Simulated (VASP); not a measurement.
# Ti2Sn (P6_3/mmc) in VASP: further runs, part 2 of 2

VASP 6.6.1. Earlier steps stand in the parts before.

**3. Single point, r2SCAN**

This run uses another cell than the first one, of 17.45 Å³/atom.

POSCAR

```
Ti2Sn
1.0
    4.6679456736      0.0000000029      0.0000000000
   -2.3339728393      4.0425595354      0.0000000000
    0.0000000000      0.0000000000      5.5481302500
Ti Sn
4 2
Direct
    0.3333333333      0.6666666667      0.7500000000
    0.6666666667      0.3333333333      0.2500000000
    0.0000000000      0.0000000000      0.0000000000
    0.0000000000      0.0000000000      0.5000000000
    0.3333333333      0.6666666667      0.2500000000
    0.6666666667      0.3333333333      0.7500000000
```

INCAR.step1

```
ALGO     = Normal         # electronic algorithm
EDIFF    = 1E-5           # SCF threshold, eV
ENCUT    = 550            # plane-wave cutoff, eV
GGA      = PE             # functional
GGA_COMPAT= F            
ISMEAR   = -1             # smearing method
LASPH    = T              # aspherical terms in the spheres
LCHARG   = F              # write CHGCAR
LREAL    = F              # projectors in reciprocal space
LWAVE    = T              # write WAVECAR
NBANDS   = 47             # bands
NELM     = 120            # most SCF steps
PREC     = Accurate       # precision mode
SIGMA    = 0.1            # smearing width, eV
```

INCAR.step2

```
ALGO     = Normal         # electronic algorithm
EDIFF    = 1E-6           # SCF threshold, eV
ENCUT    = 550            # plane-wave cutoff, eV
GGA_COMPAT= F            
ISIF     = 2              # what is computed and relaxed
ISMEAR   = -1             # smearing method
ISTART   = 1            
LASPH    = T              # aspherical terms in the spheres
LCHARG   = T              # write CHGCAR
LELF     = T              # ELF
LMIXTAU  = T            
LREAL    = F              # projectors in reciprocal space
LVHAR    = T            
LWAVE    = F              # write WAVECAR
METAGGA  = R2SCAN         # meta-GGA
NBANDS   = 47             # bands
NELM     = 120            # most SCF steps
PREC     = Accurate       # precision mode
SIGMA    = 0.1            # smearing width, eV
```

KPOINTS

```
k-points
0
Gamma
  8 8 6
```

Potentials or basis: VASP PAW PBE potentials, release 64 (Ti_sv, Sn_d).

Launch:

```sh
cat potpaw_PBE.64/Ti_sv/POTCAR potpaw_PBE.64/Sn_d/POTCAR > POTCAR
cp INCAR.step1 INCAR
mpirun -np 1 vasp_std > vasp.out
cp INCAR.step2 INCAR
mpirun -np 1 vasp_std > vasp.out
```

OUTCAR:

```text
EDIFF = 1E-6
   ENCUT = 550
   ISIF = 2
   ISMEAR = -1
   ISTART = 1
   LASPH = T
   LREAL = F
   METAGGA = R2SCAN
   NELM = 120
   PREC = Accurate

 ion  position               nearest neighbor table
   1  0.333  0.667  0.750-   6 2.70   6 2.70   6 2.70   5 2.77   5 2.77
   2  0.667  0.333  0.250-   5 2.70   5 2.70   5 2.70   6 2.77   6 2.77
   3  0.000  0.000  0.000-   4 2.77   4 2.77   6 3.03   5 3.03   6 3.03   5 3.03   6 3.03   5 3.03

   4  0.000  0.000  0.500-   3 2.77   3 2.77   6 3.03   5 3.03   6 3.03   5 3.03   6 3.03   5 3.03

   5  0.333  0.667  0.250-   2 2.70   2 2.70   2 2.70   1 2.77   1 2.77   3 3.03   4 3.03   4 3.03
                             3 3.03   4 3.03   3 3.03
   6  0.667  0.333  0.750-   1 2.70   1 2.70   1 2.70   2 2.77   2 2.77   3 3.03   4 3.03   3 3.03
                             4 3.03   3 3.03   4 3.03

  LATTYP: Found a hexagonal cell.
 ALAT       =     4.6679456736
 C/A-ratio  =     1.1885593017

  Lattice vectors:

 A1 = (   4.6679456736,   0.0000000029,   0.0000000000)
 A2 = (  -2.3339728393,   4.0425595354,   0.0000000000)
 A3 = (   0.0000000000,   0.0000000000,   5.5481302500)

Analysis of symmetry for initial positions (statically):
=====================================================================
 Subroutine PRICEL returns:
 Original cell was already a primitive cell.

 Routine SETGRP: Setting up the symmetry group for a
 hexagonal supercell.

 Subroutine GETGRP returns: Found 24 space group operations
 (whereof 12 operations were pure point group operations)
 out of a pool of 24 trial point group operations.

The static configuration has the point symmetry D_3d.
 The point group associated with its full space group is D_6h.

Analysis of symmetry for dynamics (positions and initial velocities):
=====================================================================
 Subroutine PRICEL returns:
 Original cell was already a primitive cell.

 Routine SETGRP: Setting up the symmetry group for a
 hexagonal supercell.

 Subroutine GETGRP returns: Found 24 space group operations
 (whereof 12 operations were pure point group operations)
 out of a pool of 24 trial point group operations.

The dynamic configuration has the point symmetry D_3d.
 The point group associated with its full space group is D_6h.

 Subroutine INISYM returns: Found 24 space group operations
 (whereof 12 operations are pure point group operations),
 and found     1 'primitive' translations

----------------------------------------------------------------------------------------

                                     Primitive cell

  volume of cell :     104.6957

  direct lattice vectors                    reciprocal lattice vectors
     4.667945674  0.000000003  0.000000000     0.214227000  0.123684017  0.000000000
    -2.333972839  4.042559535  0.000000000    -0.000000000  0.247368033  0.000000000
     0.000000000  0.000000000  5.548130250     0.000000000  0.000000000  0.180240902

  length of vectors
     4.667945674  4.667945674  5.548130250     0.247368033  0.247368033  0.180240902

  position of ions in fractional coordinates (direct lattice)
     0.333333333  0.666666667  0.750000000
     0.666666667  0.333333333  0.250000000
[... 42 lines left out ...]
  0.000000  0.000000  0.000000      1.000000
  0.125000 -0.000000  0.000000      6.000000
  0.250000 -0.000000  0.000000      6.000000
  0.375000 -0.000000  0.000000      6.000000
  0.500000 -0.000000  0.000000      3.000000
  0.125000  0.125000  0.000000      6.000000
[... 16 lines left out ...]
  0.250000 -0.000000  0.333333     12.000000
  0.375000 -0.000000  0.333333     12.000000
 [... further k-points ...]
   k-points           NKPTS =     40   k-points in BZ     NKDIM =     40   number of bands    NBANDS=     47
   number of dos      NEDOS =    301   number of ions     NIONS =      6
   total plane-waves  NPLWV =  54432
   dimension x,y,z NGX =    36 NGY =   36 NGZ =   42
   dimension x,y,z NGXF=    72 NGYF=   72 NGZF=   84
   ions per type =               4   2
   NGX,Y,Z   is equivalent  to a cutoff of  12.82, 12.82, 12.59 a.u.
   NGXF,Y,Z  is equivalent  to a cutoff of  25.64, 25.64, 25.17 a.u.
 SYSTEM =  unknown system
   PREC   = accura    normal or accurate (medium, high low for compatibility)
   ISTART =      1    job   : 0-new  1-cont  2-samecut
   ICHARG =      0    charge: 1-file 2-atom 10-const
   ISPIN  =      1    spin polarized calculation?
   LNONCOLLINEAR =      F non collinear calculations
   LSORBIT =      F    spin-orbit coupling
   LASPH  =      T    aspherical Exc in radial PAW
   ENCUT  =  550.0 eV  40.42 Ry    6.36 a.u.   8.93  8.93 10.61*2*pi/ulx,y,z
   NELM   =    120;   NELMIN=  2; NELMDL=  0     # of ELM steps
   EDIFF  = 0.1E-05   stopping-criterion for ELM
   LREAL  =      F    real-space projection
   EDIFFG = 0.1E-04   stopping-criterion for IOM
   NSW    =      0    number of steps for IOM
   IBRION =     -1    ionic relax: 0-MD 1-quasi-New 2-CG
   NFREE  =      0    steps in history (QN), initial steepest desc. (CG)
   ISIF   =      2    stress and relaxation
   ISYM   =      2    0-nonsym 1-usesym 2-fastsym
   POTIM  = 0.5000    time-step for ionic-motion
   TEBEG  =    0.0;   TEEND  =   0.0 temperature during run
   PSTRESS=    0.0 pullay stress
   NELECT =      76.0000    total number of electrons
   NUPDOWN=      -1.0000    fix difference up-down
   EMIN   =  10.00;   EMAX   =-10.00  energy-range for DOS
   EFERMI =   0.00;   METHOD = LEGACY
   ISMEAR =    -1;   SIGMA  =   0.10  broadening in eV -4-tet -1-fermi 0-gaus
   EFERMI_NEDOS =   21; number of points for ismear=-14 and -15
   IALGO  =     38    algorithm
   IMIX   =      4    mixing-type and parameters
     AMIX     =   0.40;   BMIX     =  1.00
     AMIX_MAG =   1.60;   BMIX_MAG =  1.00
  volume/ion in A,a.u.               =      17.45       117.75
  Fermi-wavevector in a.u.,A,eV,Ry     =   1.471306  2.780366 29.453103  2.164742
  Thomas-Fermi vector in A             =   2.586458
   LORBIT       =      0    0 simple, 1 ext, 2 COOP (PROOUT), +10 PAW based schemes
   METAGGA = R2SCAN    functional components
   LHFCALC =     F    Hartree Fock is set to
   AEXX    =    0.0000 exact exchange contribution
   IVDW    =     0    specifies the selected vdW correction
   LEPSILON=     F    determine dielectric tensor
   LRPA    =     F    only Hartree local field effects (RPA)
 non-spin polarized calculation
  energy-cutoff  :      550.00
  volume of cell :      104.70
 maximum number of plane-waves:      3094
 NGX is ok and might be reduce to    36
   NGX = 17   NGY = 17   NGZ = 21

 number of electron      76.0000004 magnetization

 Free energy of the ion-electron system (eV)
  ---------------------------------------------------
  ext. energy  EPLUGINS =         0.00000000
  ---------------------------------------------------
  free energy    TOTEN  =      -103.52527619 eV

  energy without entropy =     -103.41315716  energy(sigma->0) =     -103.46921668

 E-fermi :  10.3484     XC(G=0): -12.8705

 val. band max:       10.3237704663   @ k =   0.5000  -0.0000   0.1667
 cond. band min:      10.5036729045   @ k =   0.3750   0.1250   0.3333
 fundamental gap:      0.1799024382
 Fermi energy:        10.3484133132

 k-point     1 :       0.0000    0.0000    0.0000
  band No.  band energies     occupation
      1     -48.9124      2.00000
      2     -48.9002      2.00000
      3     -48.7141      2.00000
      4     -48.6504      2.00000
      5     -24.3078      2.00000
      6     -24.2760      2.00000
[... 1189 lines left out ...]
     46      12.3541      0.00000
     47      12.4845      0.00000

 [... further k-points ...]

------------------------ aborting loop because EDIFF is reached ----------------------------------------

  FORCE on cell =-STRESS in cart. coord.  units (eV):
  Direction    XX          YY          ZZ          XY          YZ          ZX
  --------------------------------------------------------------------------------------
  -------------------------------------------------------------------------------------
  Total        3.9019766      3.9019766      3.6181896      0.0000000      0.0000000      0.0000000
  in kB       59.7126541     59.7126541     55.3698112      0.0000000      0.0000000      0.0000000
  external PRESSURE =      58.2650398 kB  Pullay stress =       0.0000000 kB

 VOLUME and BASIS-vectors are now :
 -----------------------------------------------------------------------------
  energy-cutoff  :      550.00
  volume of cell :      104.70
      direct lattice vectors                 reciprocal lattice vectors
     4.667945674  0.000000003  0.000000000     0.214227000  0.123684017  0.000000000
    -2.333972839  4.042559535  0.000000000    -0.000000000  0.247368033  0.000000000
     0.000000000  0.000000000  5.548130250     0.000000000  0.000000000  0.180240902

 POSITION                                       TOTAL-FORCE (eV/Angst)
 -----------------------------------------------------------------------------------
     -0.00000      2.69504      4.16110        -0.000000      0.000000      0.000000
      2.33397      1.34752      1.38703         0.000000      0.000000      0.000000
      0.00000      0.00000      0.00000        -0.000000     -0.000000      0.000000
      0.00000      0.00000      2.77407         0.000000     -0.000000      0.000000
     -0.00000      2.69504      1.38703         0.000000     -0.000000      0.000000
      2.33397      1.34752      4.16110        -0.000000     -0.000000      0.000000
 -----------------------------------------------------------------------------------
    total drift:                               -0.000001      0.000000     -0.000000

  FREE ENERGIE OF THE ION-ELECTRON SYSTEM (eV)
  ---------------------------------------------------
  free  energy   TOTEN  =      -103.5252761874 eV

  energy  without entropy=     -103.4131571634  energy(sigma->0) =     -103.46921668
```

Run time: 21 min. Hardware: 1 thread of Intel Xeon 8259CL, shared host; peak memory 0.35 GiB.

Results:

| Quantity | Value |
| --- | --- |
| Free energy | -103.5253 eV |
| Pressure | 5.8 GPa |

Stress tensor (GPa, compression positive):
```
5.97 0.00 0.00
0.00 5.97 0.00
0.00 0.00 5.54
```

Caveat: the cell stands under pressure; the PAW data sets were made with another functional, which shifts forces and pressure a little; spin-orbit coupling is left out, which moves the levels of the heavy elements.
